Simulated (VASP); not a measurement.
LuAgTe2, 4 atoms in the cell. Symmetry: P3m1, No. 156, trigonal system. The conventional cell has a = 4.396 Å, b = 4.396 Å, c = 7.370 Å, α = 90.00°, β = 90.00°, γ = 120.00°. Ag (site symmetry 3m) is surrounded by 4 Te at 2.73 to 2.84 Å. Around Lu (site symmetry 3m) lie 6 Te at 3.00 to 3.09 Å. Te (site symmetry 3m) is surrounded by 3 Ag at 2.84 Å and 3 Lu at 3.09 Å. Te (site symmetry 3m) is surrounded by 1 Ag at 2.73 Å and 3 Lu at 3.00 Å. The cell comes from a database or a generator and needn't be the stable form of this composition.

- Program: VASP 6.6.1
- Task: single point
- Functional: PBE
- Potentials or basis: VASP PAW PBE potentials, release 64 (Ag, Lu, Te)
- Cutoff: 520 eV
- k mesh: 6 × 6 × 4
- Occupations: gaussian, width 0.05 eV
- Spin: no spin polarisation
- Dipole correction: no
- Further INCAR settings: ALGO = Fast; EDIFF = 1e-06; NBANDS = 32

Potentials or basis: VASP PAW PBE potentials, release 64 (Ag, Lu, Te).

Launch:

```bash
$ cat potpaw_PBE.64/Ag/POTCAR potpaw_PBE.64/Lu/POTCAR potpaw_PBE.64/Te/POTCAR > POTCAR
$ mpirun -np 1 vasp_std > vasp.out
```

Hardware: 1 thread of Intel(R) Xeon(R) 6975P-C (Granite Rapids) (shared host).

Problem. How long does it take, and how much memory?

Solution. Run time: 120 s on 1 thread of Intel(R) Xeon(R) 6975P-C (Granite Rapids), on a shared host, peak memory 0.33 GiB. Counts: scf iterations 24, k points 24.
